# Converging the pressure of wurtzite ZnS in VASP for cell relaxation

## What is needed

The system is ZnS in the wurtzite structure, the high-temperature polymorph rather than the phase stable at ambient conditions, with four atoms in a cell taken from a crystallographic database. ZnS is a wide-gap semiconductor that serves as the light-emitting host layer in thin-film electroluminescent displays. I treat it with PBE, PAW potentials and spin-orbit coupling in VASP. Each point is one non-collinear single-point run on the fixed cell, and it gives the pressure and the free energy per atom. I want the pressure within 0.2 GPa of its converged value at the least cost, because the settings are meant for relaxing the cell before band calculations. PBE makes the gap of such a compound much too small, which a well-relaxed cell doesn't cure.

## Strategy

I start at the cheap end and tighten one setting at a time. The plane-wave cutoff comes first, since the stress of a truncated basis carries a Pulay error that can reach several GPa while the energy already looks harmless. With a usable cutoff in hand I refine the k mesh, which should matter less in a compound with a gap and closed shells. The cutoff is then checked again on a better mesh, to see whether the two errors simply add. Pressure decides throughout; the free energy only helps to explain it. Because the hosts were busy, I judge cost mainly by the number of plane waves, k points and iterations, and I trust a difference in time only when it is large.

## Round 1: Cutoff on a coarse mesh

I raise the cutoff from 250 to 600 eV on the 3×3×2 mesh, where each run is cheap. The mesh error should be nearly common to all six points, so the changes show the basis error. I look for the pressure to settle somewhere above 350 eV.

Fixed here: k mesh 3×3×2; EDIFF 1e-07 eV; PREC Accurate; LASPH .TRUE.; LREAL .FALSE.

| ENCUT | plane waves | pressure (GPa) | free energy per atom (eV) | iterations | CPU time | host |
| --- | --- | --- | --- | --- | --- | --- |
| 250 eV | 1488 | −1.42 | −3.3426 | 16 | 12 s | A |
| 300 eV | 1932 | 2.88 | −3.3565 | 16 | 15 s | A |
| 350 eV | 2368 | 2.93 | −3.3576 | 15 | 31 s | B |
| 400 eV | 2896 | 2.91 | −3.3577 | 15 | 25 s | A |
| 500 eV | 4008 | 3.14 | −3.3583 | 15 | 32 s | A |
| 600 eV | 5268 | 3.15 | −3.3585 | 15 | 70 s | B |

Held in all points: SIGMA 0.02 eV; smearing (ISMEAR) Gaussian (0); NELM 100; ALGO Normal.

Program: VASP 6.6.1. Hardware: 1 MPI rank on hosts of several kinds (A: Intel Xeon 6975P-C (Granite Rapids); B: Intel Xeon Platinum 8259CL at 2.50GHz (Skylake/Cascade Lake)), shared host, where equal work scatters by about 50 % in time.

In the order of the rows, peak memory: 0.18, 0.23, 0.25, 0.3, 0.34, 0.37 GiB; gap on the mesh: 2.22, 2.21, 2.22, 2.22, 2.22, 2.22 eV. In all rows, irreducible k points: 6; bands: 52.

At 250 eV, below the potentials' default cutoff, the pressure even has the wrong sign, 4.57 GPa below the 600 eV value, which fits a Pulay error in the stress. The energy is off by only 16 meV an atom, but VASP has already added to it an estimate of the atoms' missing kinetic energy. From 300 to 400 eV the pressure looks settled, yet it rises by another 0.23 GPa on the way to 500 eV, so that plateau was false and all three cutoffs miss the tolerance narrowly. 500 eV agrees with 600 eV to 0.01 GPa. The remaining 3 GPa or so no longer comes from the cutoff. Unless the coarse mesh, still untested, accounts for it, the cell is compressed at this level and will expand when relaxed, which is the very job these settings are for.

## Round 2: Refining the k mesh

I keep 500 eV, the lowest cutoff that passed, so that basis error doesn't blur the mesh error, and go from 4×4×2 to 8×8×5. With a gap above 2 eV the pressure should settle early, perhaps already at 5×5×3.

Held in this round: ENCUT 500 eV; EDIFF 1e-07 eV; PREC Accurate; LASPH .TRUE.; LREAL .FALSE.

| k mesh | plane waves | irreducible k points | pressure (GPa) | free energy per atom (eV) | CPU time | host |
| --- | --- | --- | --- | --- | --- | --- |
| 4×4×2 | 4024 | 8 | 2.62 | −3.4036 | 76 s | B |
| 5×5×3 | 4010 | 15 | 2.54 | −3.4124 | 2.2 min | B |
| 6×6×3 | 4014 | 21 | 2.51 | −3.4147 | 2.9 min | B |
| 7×7×4 | 4012 | 32 | 2.50 | −3.4157 | 4.3 min | B |
| 8×8×5 | 4010 | 50 | 2.49 | −3.4159 | 3.2 min | A |

In the order of the rows, peak memory: 0.34, 0.37, 0.39, 0.43, 0.48 GiB. In all rows, iterations: 15.

The 3×3×2 mesh was a poor place to stop: its pressure is 0.65 GPa too high, more than three times the tolerance. One step up, 4×4×2 cuts the error to 0.13 GPa for only two more irreducible k points, 8 instead of 6. The 5×5×3 mesh brings it down to 0.05 GPa but needs 15. Beyond that I'd be paying for hundredths of a GPa. The 4×4×2 mesh therefore passes at 500 eV, though it uses up most of the tolerance and leaves just 0.07 GPa for whatever the basis still lacks.

## Round 3: Cutoff again, finer mesh

The cutoffs below 500 eV failed narrowly on a mesh that has itself turned out to be bad. I repeat the series at 7×7×4, where the mesh error is negligible, and extend it to 750 eV to test whether 500 eV is really converged. I think the shortfall near 0.2 GPa will return.

Held in this round: k mesh 7×7×4; EDIFF 1e-07 eV; PREC Accurate; LASPH .TRUE.; LREAL .FALSE.

| ENCUT | plane waves | pressure (GPa) | free energy per atom (eV) | CPU time | host |
| --- | --- | --- | --- | --- | --- |
| 300 eV | 1932 | 2.25 | −3.4140 | 2.1 min | B |
| 350 eV | 2368 | 2.28 | −3.4150 | 60 s | A |
| 400 eV | 2896 | 2.26 | −3.4151 | 3.4 min | B |
| 600 eV | 5294 | 2.50 | −3.4158 | 4.9 min | B |
| 750 eV | 7364 | 2.52 | −3.4158 | 4.3 min | A |

In the order of the rows, peak memory: 0.27, 0.3, 0.37, 0.49, 0.71 GiB. In all rows, iterations: 15.

The shortfall returns on the finer mesh: 300 to 400 eV lie about 0.25 GPa below 750 eV, while 500 eV is only 0.03 GPa off. I stop at 500 eV with 4×4×2. Its mesh error of 0.13 GPa and its basis error have opposite signs, but even added up they stay within 0.2 GPa. A lower cutoff on this mesh would merely hide its shortfall behind the mesh error. With a bulk modulus of roughly 70 GPa, the tolerance means about 0.1 % in the cell lengths, good enough before a band calculation. The given cell, at about 2.5 GPa, does need relaxing: its compression probably widens the gap. After a large change of volume I'd restart the relaxation, so that the plane-wave basis matches the new cell.

## Check against a tighter reference

The choice is now set against results that were kept out of sight during the study: a reference run, and the rest of a grid of 39 points, of which 16 were used above.

|  | ENCUT | k mesh | EDIFF | plane waves | irreducible k points | pressure (GPa) | free energy per atom (eV) | iterations | CPU time | host |
| --- | --- | --- | --- | --- | --- | --- | --- | --- | --- | --- |
| reference run | 750 eV | 8×8×5 | 1e-08 eV | 7388 | 50 | 2.51 | −3.4160 | 19 | 12 min | B |
| adopted | 500 eV | 4×4×2 | 1e-07 eV | 4024 | 8 | 2.62, +0.11 | −3.4036, +0.0124 | 15 | 76 s | B |

Alike in these rows: PREC Accurate; LASPH .TRUE.; LREAL .FALSE.

After each value stands its deviation from the reference run. The difference of the adopted point is less than the tolerance allows. 17 of the 39 points lie within the tolerance. The reference run took 9.6 times the adopted point's time. The grid point whose settings come closest to the reference's (it has k mesh 7×7×4, EDIFF 1e-07 eV) differs from it by +0.01 GPa. The grid's steps nearest to the reference (in brackets, settings that differ from the reference): ENCUT from 600 eV to 750 eV (at k mesh 7×7×4, EDIFF 1e-07 eV): +0.02 GPa. A further 1 point that were run is left out of the grid: settings that had no effect, changed the model, met a known fault of the program or were cut off by the clock. All points used took 33 min of CPU time.

## Conclusion

The check confirms 500 eV with 4×4×2: the pressure is 0.11 GPa above the reference, in about a tenth of the time on the same kind of host. Most of that error comes from the mesh, and 5×5×3 would cut it to 0.03 GPa for nearly twice as many k points.

Mesh and cutoff errors are almost additive. That is why 300 eV with 4×4×2 also passes, at −0.12 GPa and with about half the plane waves: its two errors partly cancel, and on 5×5×3 the same cutoff fails. I wouldn't relax a cell on that. The pause in the pressure between 300 and 400 eV is hardly noise, since the free energy also stalls from 350 to 400 eV and then falls again. The basis seems to converge in steps, though these runs don't show why.

I could probably have saved a little on the SCF threshold, which I never varied. At 350 eV and 6×6×3, 1e-05 eV gives the same pressure as 1e-07 eV in 13 iterations instead of 15. At 1e-04 eV the pressure shifts by 0.15 GPa, which happens to bring it nearer the reference but is only SCF error. PREC Normal, which I didn't try either, gives the same pressure as Accurate at that cutoff and mesh, on coarser FFT grids.

For the relaxation itself, two things remain untested. The pressure averages the stress over directions, whereas the shape of a hexagonal cell depends on the separate components. Wurtzite also has a free internal coordinate, which follows the forces. If these details matter for the bands, I'd compare stress components and forces on 4×4×2 and 5×5×3 first.
